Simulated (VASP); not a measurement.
# SnPt3 (Pm-3m) in VASP: notebook, part 2 of 2

VASP 6.6.1. The steps go on from the part before.

## 3. Single point, PBEsol, non-collinear spin, zero start, spin-orbit coupling (volume scaled by 0.96)

INCAR

```
SYSTEM = SnPt3
  PREC = Accurate
  ENCUT = 520
  EDIFF = 1E-7
  ISMEAR = 0
  SIGMA = 0.05
  LREAL = .False.
  LASPH = .True.
  NELM = 150
  ALGO = Fast
  ISIF = 2
  LWAVE = .False.
  LCHARG = .False.
  MAGMOM = 0 0 0 0 0 0 0 0 0 0 0 0
  LORBIT = 11
  LSORBIT = .True.
  GGA_COMPAT = .False.
  LORBMOM = .True.
  LMAXMIX = 4
  GGA = PS
  NBANDS = 58
```

KPOINTS

```
Automatic mesh
0
Gamma
  6 6 6
  0 0 0
```

POSCAR

```
SnPt3
1.0
    3.9459393189      0.0000000000      0.0000000000
    0.0000000000      3.9459393189      0.0000000000
    0.0000000000      0.0000000000      3.9459393189
Sn Pt
1 3
Direct
    0.0000000000      0.0000000000      0.0000000000
    0.0000000000      0.5000000000      0.5000000000
    0.5000000000      0.0000000000      0.5000000000
    0.5000000000      0.5000000000      0.0000000000
```

Potentials or basis: VASP PAW PBE potentials, release 64 (Sn_d, Pt).

On the command line:

```
> cat potpaw_PBE.64/Sn_d/POTCAR potpaw_PBE.64/Pt/POTCAR > POTCAR
> mpirun -np 1 vasp_ncl > vasp.out
```

OUTCAR:

```text
SYSTEM = SnPt3
   PREC = Accurate
   ENCUT = 520
   EDIFF = 1E-7
   ISMEAR = 0
   LREAL = .False.
   LASPH = .True.
   NELM = 150
   ISIF = 2
   LORBIT = 11
   LSORBIT = .True.
   GGA = PS

 ion  position               nearest neighbor table
   1  0.000  0.000  0.000-   2 2.79   3 2.79   4 2.79   2 2.79   3 2.79   2 2.79   4 2.79   2 2.79
                             3 2.79   4 2.79   3 2.79   4 2.79
   2  0.000  0.500  0.500-   1 2.79   3 2.79   4 2.79   1 2.79   4 2.79   1 2.79   3 2.79   1 2.79
                             3 2.79   4 2.79   4 2.79   3 2.79
   3  0.500  0.000  0.500-   1 2.79   2 2.79   4 2.79   1 2.79   4 2.79   2 2.79   4 2.79   4 2.79
                             1 2.79   2 2.79   1 2.79   2 2.79
   4  0.500  0.500  0.000-   1 2.79   2 2.79   3 2.79   2 2.79   3 2.79   1 2.79   3 2.79   3 2.79
                             1 2.79   2 2.79   2 2.79   1 2.79

  LATTYP: Found a simple cubic cell.
 ALAT       =     3.9459393189

  Lattice vectors:

 A1 = (   3.9459393189,   0.0000000000,   0.0000000000)
 A2 = (   0.0000000000,   3.9459393189,   0.0000000000)
 A3 = (   0.0000000000,   0.0000000000,   3.9459393189)

Analysis of symmetry for initial positions (statically):
=====================================================================
 Subroutine PRICEL returns:
 Original cell was already a primitive cell.

 Routine SETGRP: Setting up the symmetry group for a
 simple cubic supercell.

 Subroutine GETGRP returns: Found 48 space group operations
 (whereof 48 operations were pure point group operations)
 out of a pool of 48 trial point group operations.

The static configuration has the point symmetry O_h .

Analysis of symmetry for dynamics (positions and initial velocities):
=====================================================================
 Subroutine PRICEL returns:
 Original cell was already a primitive cell.

 Routine SETGRP: Setting up the symmetry group for a
 simple cubic supercell.

 Subroutine GETGRP returns: Found 48 space group operations
 (whereof 48 operations were pure point group operations)
 out of a pool of 48 trial point group operations.

The dynamic configuration has the point symmetry O_h .

Analysis of structural, dynamic, and magnetic symmetry:
=====================================================================
 Subroutine PRICEL returns:
 Original cell was already a primitive cell.

 Routine SETGRP: Setting up the symmetry group for a
 simple cubic supercell.

 Subroutine GETGRP returns: Found 48 space group operations
 (whereof 48 operations were pure point group operations)
 out of a pool of 48 trial point group operations.

The overall configuration has the point symmetry O_h .

 Subroutine INISYM returns: Found 48 space group operations
 (whereof 48 operations are pure point group operations),
 and found     1 'primitive' translations

[... 1339 lines left out ...]
  -------------------------------------------------------------------------------------
  Total        4.5291800      4.5291800      4.5291800     -0.0000000     -0.0000000      0.0000000
  in kB      118.1079022    118.1079022    118.1079022     -0.0000000     -0.0000000      0.0000000
  external PRESSURE =     118.1079022 kB  Pullay stress =       0.0000000 kB

 VOLUME and BASIS-vectors are now :
 -----------------------------------------------------------------------------
  energy-cutoff  :      520.00
  volume of cell :       61.44
      direct lattice vectors                 reciprocal lattice vectors
     3.945939319  0.000000000  0.000000000     0.253425083  0.000000000  0.000000000
     0.000000000  3.945939319  0.000000000     0.000000000  0.253425083  0.000000000
     0.000000000  0.000000000  3.945939319     0.000000000  0.000000000  0.253425083

 POSITION                                       TOTAL-FORCE (eV/Angst)
 -----------------------------------------------------------------------------------
      0.00000      0.00000      0.00000         0.000000      0.000000      0.000000
      0.00000      1.97297      1.97297         0.000000      0.000000      0.000000
      1.97297      0.00000      1.97297         0.000000      0.000000      0.000000
      1.97297      1.97297      0.00000         0.000000      0.000000      0.000000
 -----------------------------------------------------------------------------------
    total drift:                                0.000000      0.000000      0.000000

  FREE ENERGIE OF THE ION-ELECTRON SYSTEM (eV)
  ---------------------------------------------------
  free  energy   TOTEN  =       -27.7046367383 eV

  energy  without entropy=      -27.7032282899  energy(sigma->0) =      -27.70393251

 orbital moment (x)

 # of ion     p       d       tot
 ----------------------------------------
  1         0.000  -0.000  -0.000
  2         0.000  -0.000  -0.000
  3         0.000  -0.000  -0.000
  4        -0.000   0.000   0.000
 ----------------------------------------
            0.000  -0.000  -0.000

 orbital moment (y)

 # of ion     p       d       tot
 ----------------------------------------
  1         0.000  -0.000   0.000
  2        -0.000   0.000   0.000
  3         0.000   0.000   0.000
  4        -0.000  -0.000  -0.000
 ----------------------------------------
            0.000   0.000   0.000

 orbital moment (z)

 # of ion     p       d       tot
 ----------------------------------------
  1         0.000  -0.000  -0.000
  2         0.000   0.000   0.000
  3        -0.000   0.000   0.000
  4         0.000   0.000   0.000
 ----------------------------------------
           -0.000   0.000   0.000

 Spin-Orbit-Coupling matrix elements

 Ion:    1  E_soc:     -0.1063910
 l=   1
     0.0000000    -0.0111883    -0.0111883
    -0.0111883     0.0000000    -0.0111883
    -0.0111883    -0.0111883     0.0000000
 l=   2
     0.0000000    -0.0013550     0.0000000    -0.0013550    -0.0051885
    -0.0013550     0.0000000    -0.0038914    -0.0013550    -0.0012971
     0.0000000    -0.0038914     0.0000000    -0.0038914     0.0000000
    -0.0013550    -0.0013550    -0.0038914     0.0000000    -0.0012971
    -0.0051885    -0.0012971     0.0000000    -0.0012971     0.0000000
 l=   3
     0.0000000     0.0000000     0.0000000     0.0000000     0.0000000     0.0000000     0.0000000
     0.0000000     0.0000000     0.0000000     0.0000000     0.0000000     0.0000000     0.0000000
     0.0000000     0.0000000     0.0000000     0.0000000     0.0000000     0.0000000     0.0000000
     0.0000000     0.0000000     0.0000000     0.0000000     0.0000000     0.0000000     0.0000000
[... 49 lines left out ...]
 l=   2
     0.0000000    -0.0157994     0.0000000    -0.0157994    -0.0603646
    -0.0157994     0.0000000    -0.0488201    -0.0153536    -0.0217836
     0.0000000    -0.0488201     0.0000000    -0.0488201     0.0000000
    -0.0157994    -0.0153536    -0.0488201     0.0000000    -0.0217836
    -0.0603646    -0.0217836     0.0000000    -0.0217836     0.0000000
 l=   3
     0.0000000     0.0000000     0.0000000     0.0000000     0.0000000     0.0000000     0.0000000
     0.0000000     0.0000000     0.0000000     0.0000000     0.0000000     0.0000000     0.0000000
     0.0000000     0.0000000     0.0000000     0.0000000     0.0000000     0.0000000     0.0000000
     0.0000000     0.0000000     0.0000000     0.0000000     0.0000000     0.0000000     0.0000000
     0.0000000     0.0000000     0.0000000     0.0000000     0.0000000     0.0000000     0.0000000
     0.0000000     0.0000000     0.0000000     0.0000000     0.0000000     0.0000000     0.0000000
     0.0000000     0.0000000     0.0000000     0.0000000     0.0000000     0.0000000     0.0000000

 total charge

# of ion       s       p       d       tot
------------------------------------------
    1        1.059   1.178  10.181  12.417
    2        0.629   0.639   8.186   9.454
    3        0.629   0.639   8.186   9.454
    4        0.629   0.639   8.186   9.454
--------------------------------------------------
tot          2.945   3.094  34.739  40.779

 magnetization (x)

# of ion       s       p       d       tot
------------------------------------------
    1        0.000   0.000   0.000   0.000
    2       -0.000   0.000   0.000  -0.000
    3       -0.000   0.000   0.000  -0.000
    4        0.000  -0.000   0.000   0.000
--------------------------------------------------
tot          0.000   0.000   0.000   0.000

 magnetization (y)

# of ion       s       p       d       tot
------------------------------------------
    1       -0.000  -0.000   0.000  -0.000
    2       -0.000   0.000   0.000   0.000
    3       -0.000  -0.000  -0.000  -0.000
    4        0.000  -0.000   0.000   0.000
--------------------------------------------------
tot         -0.000  -0.000   0.000  -0.000

 magnetization (z)

# of ion       s       p       d       tot
------------------------------------------
    1        0.000   0.000   0.000   0.000
    2       -0.000   0.000  -0.000   0.000
    3        0.000  -0.000   0.000  -0.000
    4       -0.000  -0.000  -0.000  -0.000
--------------------------------------------------
tot          0.000   0.000   0.000   0.000
```

It took 2.7 min on 1 thread of Intel Xeon 6975P-C, shared host; peak memory 0.34 GiB.

What came out:

```
Free energy                                           : -27.7046 eV
Pressure                                              : 11.8 GPa
Net moment                                            : 0.00 μB per cell
Valence electrons inside the program's atomic spheres : Sn 12.42; Pt 9.45
```

Moments on the atoms (μB; x, y, z):
```
Sn  0.00 0.00 0.00
Pt  0.00 0.00 0.00
Pt  0.00 0.00 0.00
Pt  0.00 0.00 0.00
```

Caveat: the PAW data sets were made with another functional, which shifts forces and pressure a little.

## 4. Single point, PBEsol, non-collinear spin, zero start, spin-orbit coupling

INCAR

```
SYSTEM = SnPt3
PREC = Accurate ; ENCUT = 520
EDIFF = 1E-7 ; ISMEAR = 0
SIGMA = 0.05 ; LREAL = .False.
LASPH = .True. ; NELM = 150
ALGO = Fast ; ISIF = 2
LWAVE = .False. ; LCHARG = .True.
MAGMOM = 0 0 0 0 0 0 0 0 0 0 0 0 ; LORBIT = 11
LSORBIT = .True. ; GGA_COMPAT = .False.
LORBMOM = .True. ; LMAXMIX = 4
GGA = PS ; LVHAR = .True.
NBANDS = 58
```

KPOINTS

```
regular mesh
0
Gamma
  6 6 6
  0 0 0
```

POSCAR

```
SnPt3
1.0
    4.0000000000      0.0000000000      0.0000000000
    0.0000000000      4.0000000000      0.0000000000
    0.0000000000      0.0000000000      4.0000000000
Sn Pt
1 3
Direct
    0.0000000000      0.0000000000      0.0000000000
    0.0000000000      0.5000000000      0.5000000000
    0.5000000000      0.0000000000      0.5000000000
    0.5000000000      0.5000000000      0.0000000000
```

On the command line:

```
> cat potpaw_PBE.64/Sn_d/POTCAR potpaw_PBE.64/Pt/POTCAR > POTCAR
> mpirun -np 1 vasp_ncl > vasp.out
```

Wall time 2.9 min (1 thread of Intel Xeon 6975P-C, shared host); peak memory 0.34 GiB.

It converged, with:

```yaml
Free_energy: -27.8063 eV
Pressure: 1.1 GPa
Net_moment: 0.00 μB per cell
Valence_electrons_inside_the_program's_atomic_spheres: Sn 12.34; Pt 9.35
```

Moments on the atoms (μB; x, y, z):
```
Sn  0.00 0.00 0.00
Pt  0.00 0.00 0.00
Pt  0.00 0.00 0.00
Pt  0.00 0.00 0.00
```

Caveat: the PAW data sets were made with another functional, which shifts forces and pressure a little.

## 5. Single point, PBEsol, non-collinear spin, zero start, spin-orbit coupling (volume scaled by 1.05)

INCAR

```
SYSTEM = SnPt3
PREC     = Accurate       ! precision mode
ENCUT    = 520            ! plane-wave cutoff, eV
EDIFF    = 1E-6           ! SCF threshold, eV
ISMEAR   = 0              ! smearing method
SIGMA    = 0.05           ! smearing width, eV
LREAL    = .FALSE.        ! projectors in reciprocal space
LASPH    = .TRUE.         ! aspherical terms in the spheres
NELM     = 150            ! most SCF steps
ALGO     = Normal         ! electronic algorithm
ISIF     = 2              ! what is computed and relaxed
LWAVE    = .FALSE.        ! write WAVECAR
LCHARG   = .TRUE.         ! write CHGCAR
MAGMOM   = 0 0 0 0 0 0 0 0 0 0 0 0 ! initial moments
LORBIT   = 11             ! projections on sites
LSORBIT  = .TRUE.         ! spin-orbit coupling
GGA_COMPAT= .FALSE.      
LORBMOM  = .TRUE.       
LMAXMIX  = 4              ! l up to which the mixer works
GGA      = PS             ! functional
LVHAR    = .TRUE.       
NBANDS   = 58             ! bands
```

KPOINTS

```
Automatic mesh
0
G
  6 6 6
  0 0 0
```

POSCAR

```
SnPt3
1.0
    4.0655854273      0.0000000000      0.0000000000
    0.0000000000      4.0655854273      0.0000000000
    0.0000000000      0.0000000000      4.0655854273
Sn Pt
1 3
Direct
    0.0000000000      0.0000000000      0.0000000000
    0.0000000000      0.5000000000      0.5000000000
    0.5000000000      0.0000000000      0.5000000000
    0.5000000000      0.5000000000      0.0000000000
```

Potentials or basis: VASP PAW PBE potentials, release 64 (Sn_d, Pt).

On the command line:

```
> cat potpaw_PBE.64/Sn_d/POTCAR potpaw_PBE.64/Pt/POTCAR > POTCAR
> mpirun -np 1 vasp_ncl > vasp.out
```

OUTCAR:

```text
SYSTEM = SnPt3
   PREC = Accurate
   ENCUT = 520
   EDIFF = 1E-6
   ISMEAR = 0
   LREAL = .FALSE.
   LASPH = .TRUE.
   NELM = 150
   ISIF = 2
   LORBIT = 11
   LSORBIT = .TRUE.
   GGA = PS

 ion  position               nearest neighbor table
   1  0.000  0.000  0.000-   2 2.87   3 2.87   4 2.87   2 2.87   3 2.87   2 2.87   4 2.87   2 2.87
                             3 2.87   4 2.87   3 2.87   4 2.87
   2  0.000  0.500  0.500-   1 2.87   3 2.87   4 2.87   1 2.87   4 2.87   1 2.87   3 2.87   1 2.87
                             3 2.87   4 2.87   4 2.87   3 2.87
   3  0.500  0.000  0.500-   1 2.87   2 2.87   4 2.87   1 2.87   4 2.87   2 2.87   4 2.87   4 2.87
                             1 2.87   2 2.87   1 2.87   2 2.87
   4  0.500  0.500  0.000-   1 2.87   2 2.87   3 2.87   2 2.87   3 2.87   1 2.87   3 2.87   3 2.87
                             1 2.87   2 2.87   2 2.87   1 2.87

  LATTYP: Found a simple cubic cell.
 ALAT       =     4.0655854273

  Lattice vectors:

 A1 = (   4.0655854273,   0.0000000000,   0.0000000000)
 A2 = (   0.0000000000,   4.0655854273,   0.0000000000)
 A3 = (   0.0000000000,   0.0000000000,   4.0655854273)

Analysis of symmetry for initial positions (statically):
=====================================================================
 Subroutine PRICEL returns:
 Original cell was already a primitive cell.

 Routine SETGRP: Setting up the symmetry group for a
 simple cubic supercell.

 Subroutine GETGRP returns: Found 48 space group operations
 (whereof 48 operations were pure point group operations)
 out of a pool of 48 trial point group operations.

The static configuration has the point symmetry O_h .

Analysis of symmetry for dynamics (positions and initial velocities):
=====================================================================
 Subroutine PRICEL returns:
 Original cell was already a primitive cell.

 Routine SETGRP: Setting up the symmetry group for a
 simple cubic supercell.

 Subroutine GETGRP returns: Found 48 space group operations
[... 1403 lines left out ...]

 # of ion     p       d       tot
 ----------------------------------------
  1         0.000   0.000   0.000
  2         0.000  -0.000  -0.000
  3         0.000  -0.000  -0.000
  4         0.000   0.000   0.000
 ----------------------------------------
            0.000  -0.000  -0.000

 orbital moment (z)

 # of ion     p       d       tot
 ----------------------------------------
  1         0.000  -0.000  -0.000
  2         0.000   0.000   0.000
  3         0.000  -0.000  -0.000
  4        -0.000   0.000   0.000
 ----------------------------------------
           -0.000  -0.000  -0.000

 Spin-Orbit-Coupling matrix elements

 Ion:    1  E_soc:     -0.1036153
 l=   1
     0.0000000    -0.0107750    -0.0107750
    -0.0107750     0.0000000    -0.0107750
    -0.0107750    -0.0107750     0.0000000
 l=   2
     0.0000000    -0.0013411     0.0000000    -0.0013411    -0.0051531
    -0.0013411     0.0000000    -0.0038648    -0.0013411    -0.0012883
     0.0000000    -0.0038648     0.0000000    -0.0038648     0.0000000
    -0.0013411    -0.0013411    -0.0038648     0.0000000    -0.0012883
    -0.0051531    -0.0012883     0.0000000    -0.0012883     0.0000000
 l=   3
     0.0000000     0.0000000     0.0000000     0.0000000     0.0000000     0.0000000     0.0000000
     0.0000000     0.0000000     0.0000000     0.0000000     0.0000000     0.0000000     0.0000000
     0.0000000     0.0000000     0.0000000     0.0000000     0.0000000     0.0000000     0.0000000
     0.0000000     0.0000000     0.0000000     0.0000000     0.0000000     0.0000000     0.0000000
[... 49 lines left out ...]
 l=   2
     0.0000000    -0.0168021     0.0000000    -0.0168021    -0.0633788
    -0.0168021     0.0000000    -0.0514087    -0.0162069    -0.0226288
     0.0000000    -0.0514087     0.0000000    -0.0514087     0.0000000
    -0.0168021    -0.0162069    -0.0514087     0.0000000    -0.0226288
    -0.0633788    -0.0226288     0.0000000    -0.0226288     0.0000000
 l=   3
     0.0000000     0.0000000     0.0000000     0.0000000     0.0000000     0.0000000     0.0000000
     0.0000000     0.0000000     0.0000000     0.0000000     0.0000000     0.0000000     0.0000000
     0.0000000     0.0000000     0.0000000     0.0000000     0.0000000     0.0000000     0.0000000
     0.0000000     0.0000000     0.0000000     0.0000000     0.0000000     0.0000000     0.0000000
     0.0000000     0.0000000     0.0000000     0.0000000     0.0000000     0.0000000     0.0000000
     0.0000000     0.0000000     0.0000000     0.0000000     0.0000000     0.0000000     0.0000000
     0.0000000     0.0000000     0.0000000     0.0000000     0.0000000     0.0000000     0.0000000

 total charge

# of ion       s       p       d       tot
------------------------------------------
    1        1.065   1.062  10.122  12.250
    2        0.587   0.531   8.112   9.230
    3        0.587   0.531   8.112   9.230
    4        0.587   0.531   8.112   9.230
--------------------------------------------------
tot          2.825   2.655  34.459  39.940

 magnetization (x)

# of ion       s       p       d       tot
------------------------------------------
    1       -0.000  -0.000  -0.000  -0.000
    2       -0.000   0.000   0.000   0.000
    3        0.000  -0.000   0.000  -0.000
    4        0.000  -0.000  -0.000  -0.000
--------------------------------------------------
tot         -0.000  -0.000  -0.000  -0.000

 magnetization (y)

# of ion       s       p       d       tot
------------------------------------------
    1        0.000  -0.000  -0.000   0.000
    2       -0.000  -0.000   0.000  -0.000
    3        0.000   0.000  -0.000   0.000
    4        0.000   0.000   0.000   0.000
--------------------------------------------------
tot          0.000   0.000  -0.000   0.000

 magnetization (z)

# of ion       s       p       d       tot
------------------------------------------
    1       -0.000   0.000   0.000  -0.000
    2       -0.000   0.000   0.000  -0.000
    3        0.000   0.000   0.000   0.000
    4       -0.000  -0.000   0.000  -0.000
--------------------------------------------------
tot         -0.000   0.000   0.000  -0.000
```

It took 98 s on 1 thread of Intel Xeon 6975P-C, shared host; peak memory 0.34 GiB.

What came out:

```yaml
Free_energy: -27.7249 eV
Pressure: -8.9 GPa
Net_moment: 0.00 μB per cell
Valence_electrons_inside_the_program's_atomic_spheres: Sn 12.25; Pt 9.23
```

Moments on the atoms (μB; x, y, z):
```
Sn  0.00 0.00 0.00
Pt  0.00 0.00 0.00
Pt  0.00 0.00 0.00
Pt  0.00 0.00 0.00
```

Caveat: the PAW data sets were made with another functional, which shifts forces and pressure a little.

## 6. Summary

| spin | cell | k mesh | pressure (GPa) | moment (μB) |
| --- | --- | --- | --- | --- |
| off | a = 4.000 Å, 4 atoms | 8 × 8 × 8 | 1.1 | - |
| non-collinear, zero start, SOC | a = 3.946 Å, 4 atoms | 6 × 6 × 6 | 11.8 | 0.00 |
| non-collinear, zero start, SOC | a = 4.000 Å, 4 atoms | 6 × 6 × 6 | 1.1 | 0.00 |
| non-collinear, zero start, SOC | a = 4.066 Å, 4 atoms | 6 × 6 × 6 | -8.9 | 0.00 |

Alike in all rows: task single point; level PBEsol; potentials or basis VASP PAW PBE potentials, release 64 (Sn_d, Pt); cutoff (eV) 520; smearing gaussian 0.05 eV.

Caveats: the PAW data sets were made with another functional, which shifts forces and pressure a little.

Absolute energies hang on the potentials; compare differences alone.
